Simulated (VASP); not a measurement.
## SnSe: energy above the lowest point against volume scale, fitted and tested on a withheld row

System: SnSe, 4 Sn and 4 Se in the cell, space group Pnma. From the study “SnSe: structure and properties in VASP”.

Method: r2SCAN with rVV10; plane waves and PAW (Sn_d, Se) (VASP 6.6.1). Settings shared by all rows: PAW datasets (Sn_d, Se), PAW release PBE 64, 3×7×6 k-mesh, ENCUT 400 eV, ISMEAR 0, SIGMA 0.05 eV. Semilocal functionals usually underestimate gaps. No search among competing phases was made, and a listed structure need not be the one stable at ambient conditions. All values are for a static lattice at zero temperature.

Computed values, one withheld:

```tsv
volume scale	energy above the lowest point (meV/atom)
0.94	19.21
0.96	8.35
0.98	2.09
1	0.00
1.02	?
1.04	6.58
1.06	14.55
```

Q: What energy above the lowest point should the row at volume scale = 1.02 hold? Fit a suitable law to the other rows.

**Law.** Energy against volume follows the Birch–Murnaghan form, which is a polynomial in the Eulerian strain: third order, a cubic in t = (V/1)^(−2/3) − 1. In symbols, E = c0 + c1 t + c2 t² + c3 t³, with energy above the lowest point in meV/atom.

**Fit.** Least squares on 6 rows gives c0 = -0.0042974, c1 = 13.0516, c2 = 10442.6 and c3 = 1954.19.

```tsv
volume scale	t	computed	fit	computed − fit
0.94	0.042113	19.21	19.211	-0.001
0.96	0.027588	8.35	8.345	0.005
0.98	0.01356	2.09	2.098	-0.008
1	0	0.00	-0.004	0.004
1.04	-0.025808	6.58	6.581	-0.001
1.06	-0.038101	14.55	14.550	0.000
```

The slope vanishes at t = -6.25e-4, so the minimum lies at V = 1 × (1 + t)^(−3/2) = 1.001.

Shape and fractional positions are held, so this modulus can lie above that of a cell free to relax.

**Prediction.** At volume scale = 1.02, t = -0.013115, so the law predicts 1.616 meV/atom. The computed value is 1.61 meV/atom, within one unit of its last digit of the prediction. The row lies between fitted rows, so this is an interpolation. The miss is of the size of the rounding of the printed values.

Wall times in the study that this comes from, which may hold more runs than are used here (VASP, SCF, r2SCAN+rVV10, SnSe, 8 atoms, k-mesh 3×7×6, cutoff 400 eV): 7 runs, 2.7 to 3.4 min each, on 4 MPI ranks of Intel Xeon 6975P-C (Granite Rapids), shared host.

[Lines on the potential files, build, host, timing and source positions are cut from VASP's logs without a mark.]

[Logs are printed without paths, hosts, clocks, repeated set-up lines and the standing remarks that a program may print on its own settings, such as how far it seeks lower states.]

[Hosts, paths, dates, database ids (printed as entryN), source tags and the programs' standing remarks are cut or masked in the printed files.]

[A measured line is paired with the nearest computed mode of its activity, which favours agreement.]

[In band tables of VASP the shares of atoms and orbitals are scaled to a sum of 1 inside the atoms' spheres.]
